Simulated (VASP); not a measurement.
# Cs3SbF6 (Fm-3m) in VASP: a series of runs, part 2 of 2

VASP 6.6.1.

## 4. Relaxation of cell and atoms, PBEsol

This run uses another cell than the first one, of 25.78 Å³/atom.

File INCAR:

```
PREC = Accurate
ENCUT = 600
EDIFF = 1E-6
ISMEAR = 0
SIGMA = 0.02
LREAL = False
LASPH = True
NELM = 60
ALGO = Normal
ISIF = 3
LWAVE = False
LCHARG = False
GGA = PS
IBRION = 2
NSW = 100
EDIFFG = -0.005
```

File KPOINTS:

```
regular mesh
0
Gamma
  4 4 4
```

File POSCAR:

```
Cs3SbF6
1.0
    0.0000000000      5.0515470000      5.0515470000
    5.0515470000      0.0000000000      5.0515470000
    5.0515470000      5.0515470000      0.0000000000
Cs Sb F
3 1 6
Direct
    0.7500000000      0.7500000000      0.7500000000
    0.2500000000      0.2500000000      0.2500000000
    0.5000000000      0.5000000000      0.5000000000
    0.0000000000      0.0000000000      0.0000000000
    0.7809050000      0.2190950000      0.2190950000
    0.2190950000      0.2190950000      0.7809050000
    0.2190950000      0.7809050000      0.7809050000
    0.2190950000      0.7809050000      0.2190950000
    0.7809050000      0.2190950000      0.7809050000
    0.7809050000      0.7809050000      0.2190950000
```

Potentials or basis: VASP PAW PBE potentials, release 64 (Cs_sv, Sb, F).

Launch:

```console
cat potpaw_PBE.64/Cs_sv/POTCAR potpaw_PBE.64/Sb/POTCAR potpaw_PBE.64/F/POTCAR > POTCAR
mpirun -np 1 vasp_std > vasp.out
```

OUTCAR:

```text
PREC = Accurate
   ENCUT = 600
   EDIFF = 1E-6
   ISMEAR = 0
   LREAL = False
   LASPH = True
   NELM = 60
   ISIF = 3
   GGA = PS
   IBRION = 2
   NSW = 100
   EDIFFG = -0.005

 ion  position               nearest neighbor table
   1  0.750  0.750  0.750-
   2  0.250  0.250  0.250-
   3  0.500  0.500  0.500-
   4  0.000  0.000  0.000-   5 2.21   6 2.21   7 2.21   8 2.21   9 2.21  10 2.21
   5  0.781  0.219  0.219-   4 2.21
   6  0.219  0.219  0.781-   4 2.21
   7  0.219  0.781  0.781-   4 2.21
   8  0.219  0.781  0.219-   4 2.21
   9  0.781  0.219  0.781-   4 2.21
  10  0.781  0.781  0.219-   4 2.21

  LATTYP: Found a face centered cubic cell.
 ALAT       =    10.1030940000

  Lattice vectors:

 A1 = (   0.0000000000,   5.0515470000,   5.0515470000)
 A2 = (   5.0515470000,   0.0000000000,   5.0515470000)
 A3 = (   5.0515470000,   5.0515470000,   0.0000000000)

Analysis of symmetry for initial positions (statically):
=====================================================================
 Subroutine PRICEL returns:
 Original cell was already a primitive cell.

 Routine SETGRP: Setting up the symmetry group for a
 face centered cubic supercell.

 Subroutine GETGRP returns: Found 48 space group operations
 (whereof 48 operations were pure point group operations)
 out of a pool of 48 trial point group operations.

The static configuration has the point symmetry O_h .

Analysis of symmetry for dynamics (positions and initial velocities):
=====================================================================
 Subroutine PRICEL returns:
 Original cell was already a primitive cell.

 Routine SETGRP: Setting up the symmetry group for a
 face centered cubic supercell.

 Subroutine GETGRP returns: Found 48 space group operations
 (whereof 48 operations were pure point group operations)
 out of a pool of 48 trial point group operations.
[... 105 lines left out ...]
   NFREE  =      1    steps in history (QN), initial steepest desc. (CG)
   ISIF   =      3    stress and relaxation
   ISYM   =      2    0-nonsym 1-usesym 2-fastsym
   POTIM  = 0.5000    time-step for ionic-motion
   TEBEG  =    0.0;   TEEND  =   0.0 temperature during run
   PSTRESS=    0.0 pullay stress
   NELECT =      74.0000    total number of electrons
   NUPDOWN=      -1.0000    fix difference up-down
   EMIN   =  10.00;   EMAX   =-10.00  energy-range for DOS
   EFERMI =   0.00;   METHOD = LEGACY
   ISMEAR =     0;   SIGMA  =   0.02  broadening in eV -4-tet -1-fermi 0-gaus
   EFERMI_NEDOS =   21; number of points for ismear=-14 and -15
   IALGO  =     38    algorithm
   IMIX   =      4    mixing-type and parameters
     AMIX     =   0.40;   BMIX     =  1.00
     AMIX_MAG =   1.60;   BMIX_MAG =  1.00
  volume/ion in A,a.u.               =      25.78       173.98
  Fermi-wavevector in a.u.,A,eV,Ry     =   1.079902  2.040719 15.866955  1.166188
  Thomas-Fermi vector in A             =   2.215879
   LORBIT       =      0    0 simple, 1 ext, 2 COOP (PROOUT), +10 PAW based schemes
   GGA     = PS    functional components
   LHFCALC =     F    Hartree Fock is set to
   AEXX    =    0.0000 exact exchange contribution
   IVDW    =     0    specifies the selected vdW correction
   LEPSILON=     F    determine dielectric tensor
   LRPA    =     F    only Hartree local field effects (RPA)
 conjugate gradient relaxation of ions
 non-spin polarized calculation
 Gauss-broadening in eV      SIGMA  =   0.02
  energy-cutoff  :      600.00
  volume of cell :      257.81
 maximum number of plane-waves:      8646
 NGX is ok and might be reduce to    60
   NGX = 29   NGY = 29   NGZ = 29

--------------------------------------- Ionic step        1  -------------------------------------------

 number of electron      74.0000008 magnetization

 Free energy of the ion-electron system (eV)
  ---------------------------------------------------
  ext. energy  EPLUGINS =         0.00000000
  ---------------------------------------------------
  free energy    TOTEN  =       -44.91583385 eV

  energy without entropy =      -44.91583385  energy(sigma->0) =      -44.91583385

------------------------ aborting loop because EDIFF is reached ----------------------------------------

  FORCE on cell =-STRESS in cart. coord.  units (eV):
  Direction    XX          YY          ZZ          XY          YZ          ZX
  --------------------------------------------------------------------------------------
  -------------------------------------------------------------------------------------
  Total       -2.7764802     -2.7764802     -2.7764802      0.0000000      0.0000000      0.0000000
  in kB      -17.2544840    -17.2544840    -17.2544840      0.0000000      0.0000000      0.0000000
  external PRESSURE =     -17.2544840 kB  Pullay stress =       0.0000000 kB
[... 295 lines left out ...]
--------------------------------------- Ionic step        8  -------------------------------------------

 number of electron      74.0000005 magnetization

 Free energy of the ion-electron system (eV)
  ---------------------------------------------------
  ext. energy  EPLUGINS =         0.00000000
  ---------------------------------------------------
  free energy    TOTEN  =       -44.99394901 eV

  energy without entropy =      -44.99394901  energy(sigma->0) =      -44.99394901

 E-fermi :   1.1761     XC(G=0):  -8.3541

 val. band max:        1.0340866667   @ k =   0.5000   0.0000   0.0000
 cond. band min:       4.6660570656   @ k =   0.2500   0.2500   0.0000
 fundamental gap:      3.6319703989
 Fermi energy:         1.1760525733

 k-point     1 :       0.0000    0.0000    0.0000
  band No.  band energies     occupation
      1     -21.4854      2.00000
      2     -21.1299      2.00000
      3     -21.1299      2.00000
      4     -21.1299      2.00000
      5     -20.9733      2.00000
      6     -20.9733      2.00000
[... 402 lines left out ...]
  FREE ENERGIE OF THE ION-ELECTRON SYSTEM (eV)
  ---------------------------------------------------
  free  energy   TOTEN  =       -44.9939490126 eV

  energy  without entropy=      -44.9939490126  energy(sigma->0) =      -44.99394901

 reached required accuracy - stopping structural energy minimisation
```

OSZICAR:

```text
N       E                     dE             d eps       ncg     rms          rms(c)
DAV:   1     0.654342240849E+03    0.65434E+03   -0.37457E+04   704   0.164E+03
DAV:   2     0.917154240685E+01   -0.64517E+03   -0.63588E+03   936   0.324E+02
DAV:   3    -0.497444418381E+02   -0.58916E+02   -0.58737E+02   772   0.112E+02
[... 67 lines left out ...]
DAV:   1    -0.449944534456E+02   -0.50993E-03   -0.11941E-02   728   0.613E-01    0.170E-01
DAV:   2    -0.449939879892E+02    0.46546E-03   -0.22367E-03   744   0.240E-01    0.311E-02
DAV:   3    -0.449939610973E+02    0.26892E-04   -0.78870E-05   772   0.489E-02    0.161E-02
DAV:   4    -0.449939500119E+02    0.11085E-04   -0.34340E-05   788   0.245E-02    0.673E-03
DAV:   5    -0.449939490126E+02    0.99932E-06   -0.30223E-06   636   0.891E-03
   8 F= -.44993949E+02 E0= -.44993949E+02  d E =-.580567E-05
```

CONTCAR:

```text
Cs3SbF6
   1.00000000000000
     0.0000000000000000    4.9533042710118886    4.9533042710118886
     4.9533042710118886    0.0000000000000000    4.9533042710118886
     4.9533042710118886    4.9533042710118886    0.0000000000000000
  Cs              Sb              F
     3     1     6
Direct
     0.7500000000000000    0.7500000000000000    0.7500000000000000
     0.2500000000000000    0.2500000000000000    0.2500000000000000
     0.5000000000000000    0.5000000000000000    0.5000000000000000
     0.0000000000000000    0.0000000000000000    1.0000000000000000
     0.7795884484517037    0.2204115515482962    0.2204115515482962
     0.2204115515482962    0.2204115515482962    0.7795884484517037
     0.2204115515482962    0.7795884484517037    0.7795884484517037
     0.2204115515482962    0.7795884484517037    0.2204115515482962
     0.7795884484517037    0.2204115515482962    0.7795884484517037
     0.7795884484517037    0.7795884484517037    0.2204115515482962

  0.00000000E+00  0.00000000E+00  0.00000000E+00
  0.00000000E+00  0.00000000E+00  0.00000000E+00
  0.00000000E+00  0.00000000E+00  0.00000000E+00
  0.00000000E+00  0.00000000E+00  0.00000000E+00
  0.00000000E+00  0.00000000E+00  0.00000000E+00
  0.00000000E+00  0.00000000E+00  0.00000000E+00
  0.00000000E+00  0.00000000E+00  0.00000000E+00
  0.00000000E+00  0.00000000E+00  0.00000000E+00
  0.00000000E+00  0.00000000E+00  0.00000000E+00
  0.00000000E+00  0.00000000E+00  0.00000000E+00
```

Wall time 15 min (1 thread of Intel Xeon 8259CL, shared host); peak memory 0.58 GiB.

What came out:

```yaml
Free_energy: -44.9939 eV
Relaxed_volume: 24.31 Å³/atom
Relaxed_cell: a = 7.005 Å, b = 7.005 Å, c = 7.005 Å, α = 60.00°, β = 60.00°, γ = 60.00°
Space_group_after_relaxing_to_0.1_Å: Fm-3m (No. 225)
Energy_gained_by_relaxing: 7.8 meV/atom
Ionic_steps: 8
Pressure_after_relaxing: 0.0 GPa
Band_gap_on_the_k_mesh: 3.63 eV (least direct gap 3.86 eV)
```

Step by step:
```csv
step,energy change (eV),largest force (eV/Å),pressure (GPa),volume (Å³)
1,0.0000,0.1751,-1.73,257.81
2,-0.0627,0.1904,-0.18,247.59
3,-0.0627,0.1955,-0.16,247.46
4,-0.0724,0.1218,-0.10,245.59
5,-0.0780,0.0121,0.04,242.34
6,-0.0781,0.0054,0.03,242.76
7,-0.0781,0.0096,0.02,242.85
8,-0.0781,0.0009,-0.02,243.06
```

Final structure:
```cif
data_structure
_symmetry_space_group_name_H-M 'P 1'
_symmetry_Int_Tables_number 1
_cell_length_a 7.0050
_cell_length_b 7.0050
_cell_length_c 7.0050
_cell_angle_alpha 60.000
_cell_angle_beta 60.000
_cell_angle_gamma 60.000
_cell_volume 243.06
loop_
_atom_site_label
_atom_site_type_symbol
_atom_site_fract_x
_atom_site_fract_y
_atom_site_fract_z
_atom_site_occupancy
Cs1 Cs 0.75000 0.75000 0.75000 1
Cs2 Cs 0.25000 0.25000 0.25000 1
Cs3 Cs 0.50000 0.50000 0.50000 1
Sb1 Sb 0.00000 0.00000 0.00000 1
F1 F 0.77959 0.22041 0.22041 1
F2 F 0.22041 0.22041 0.77959 1
F3 F 0.22041 0.77959 0.77959 1
F4 F 0.22041 0.77959 0.22041 1
F5 F 0.77959 0.22041 0.77959 1
F6 F 0.77959 0.77959 0.22041 1
```

Caveat: the PAW data sets were made with another functional, which shifts forces and pressure a little; spin-orbit coupling is left out, which moves the levels of the heavy elements.

## 5. The runs side by side

| task | potentials or basis | cell | smearing | gap on the mesh (eV) | pressure (GPa) | largest force (eV/Å) |
| --- | --- | --- | --- | --- | --- | --- |
| single point | VASP PAW PBE potentials, release 64 (Cs_sv, Sb_d_GW, F) | a = 7.022 Å, angles 60.0°, 10 atoms, atomic positions A | gaussian 0.05 eV | 3.66 | -0.1 | 0.01 |
| single point | VASP PAW PBE potentials, release 64 (Cs_sv, Sb_d_GW, F) | a = 7.022 Å, angles 60.0°, 10 atoms, atomic positions A | gaussian 0.02 eV | 3.66 | -0.1 | 0.01 |
| relaxation of cell and atoms | VASP PAW PBE potentials, release 64 (Cs_sv, Sb, F) | relaxed from a = 7.144 Å, angles 60.0°, 10 atoms, atomic positions B | gaussian 0.02 eV | 3.63 | 0.0 | - |

Alike in all rows: level PBEsol; no spin polarisation; k mesh 4 × 4 × 4; cutoff (eV) 600.

Caveats: the PAW data sets were made with another functional, which shifts forces and pressure a little; spin-orbit coupling is left out, which moves the levels of the heavy elements.

Total energies depend on the potentials used, so only differences within one code and one set of settings carry meaning.
